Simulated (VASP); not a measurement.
# NbC (Niobocarbide): energy above the fitted minimum against volume, fitted and tested on a withheld row

System: NbC (Niobocarbide), 1 Nb and 1 C in the cell, space group Fm-3m. From the study “A VASP study of NbC (Niobocarbide) (PBEsol + D3(BJ)): structure first, properties next”.

Method: Birch-Murnaghan fit, PBEsol with D3(BJ); plane waves and PAW (VASP 6.6.1). Spin-orbit coupling is left out; it would split some degenerate bands. The k-sampling is coarse for a metal, so the Fermi level, pressures and the shape of the cell carry errors. With an odd electron count and no spin the cell is a metal by construction. Modes at Γ alone can't show that the crystal is stable at other wave vectors. No search among competing phases was made, and a listed structure need not be the one stable at ambient conditions. All values are for a static lattice at zero temperature.

The table, with one value held back:

| volume (Å³/atom) | energy above the fitted minimum (eV/atom) |
| --- | --- |
| 10.121 | 0.04537 |
| 10.336 | 0.01952 |
| 10.552 | 0.00476 |
| 10.767 | -0.00001 |
| 10.982 | 0.00427 |
| 11.198 | 0.01668 |
| 11.413 | ? |

**Question.** Fit the rows given and predict the energy above the fitted minimum at volume = 11.413 Å³/atom.

**Law.** Energy against volume follows the Birch–Murnaghan form, which is a polynomial in the Eulerian strain: third order, a cubic in t = (V/10.767)^(−2/3) − 1. In symbols, E = c0 + c1 t + c2 t² + c3 t³, with energy above the fitted minimum in eV/atom.

**Fit.** Least squares on 6 rows gives c0 = 9.3439e-6, c1 = 0.0061313, c2 = 25.3077 and c3 = 2.93985.

| volume (Å³/atom) | t | computed | fit | computed − fit |
| --- | --- | --- | --- | --- |
| 10.121 | 0.042112 | 0.04537 | 0.045367 | 0.000003 |
| 10.336 | 0.02761 | 0.01952 | 0.019532 | -0.000012 |
| 10.552 | 0.013538 | 0.00476 | 0.004738 | 0.000022 |
| 10.767 | 0 | -0.00001 | 0.000009 | -0.000019 |
| 10.982 | -0.013095 | 0.00427 | 0.004262 | 0.000008 |
| 11.198 | -0.025827 | 0.01668 | 0.016681 | -0.000001 |

The slope vanishes at t = -1.21e-4, so the minimum lies at V = 10.767 × (1 + t)^(−3/2) = 10.77 Å³/atom. There B = V d²E/dV² = (4/9)(1 + t)² (d²E/dt²) / V = 335 GPa.

**Prediction.** At volume = 11.413 Å³/atom, t = -0.0381, so the law predicts 0.036350 eV/atom. The computed value is 0.03641 eV/atom, 0.000060 above the prediction. The row lies beyond the fitted rows, so this is an extrapolation. The miss is 4.4 times the rms residual of the fit, 0.000013.

Measured cost of this study's runs, whether or not they are used above (VASP, PBEsol+D3(BJ), NbC, 2 atoms, cutoff 520 eV), all on 2 MPI ranks of Intel Xeon 6975P-C (Granite Rapids), shared host:

| run | k-mesh | runs | wall time |
| --- | --- | --- | --- |
| cell relaxation | 9×9×9 | 2 | 3.2 to 9 s each |
| SCF | 9×9×9 | 5 | 3 to 3.4 s each |
| SCF and bands | 9×9×9 | 1 | 9 s |
| SCF and DOS | 13×13×13 | 1 | 6.6 s |
| finite displacements | 15×15×15 | 1 | 43 s |

[Hosts, paths, dates, database ids (printed as entryN), source tags and the programs' standing remarks are cut or masked in the printed files.]

[A measured line is paired with the nearest computed mode of its activity, which favours agreement.]

[In band tables of VASP the shares of atoms and orbitals are scaled to a sum of 1 inside the atoms' spheres.]
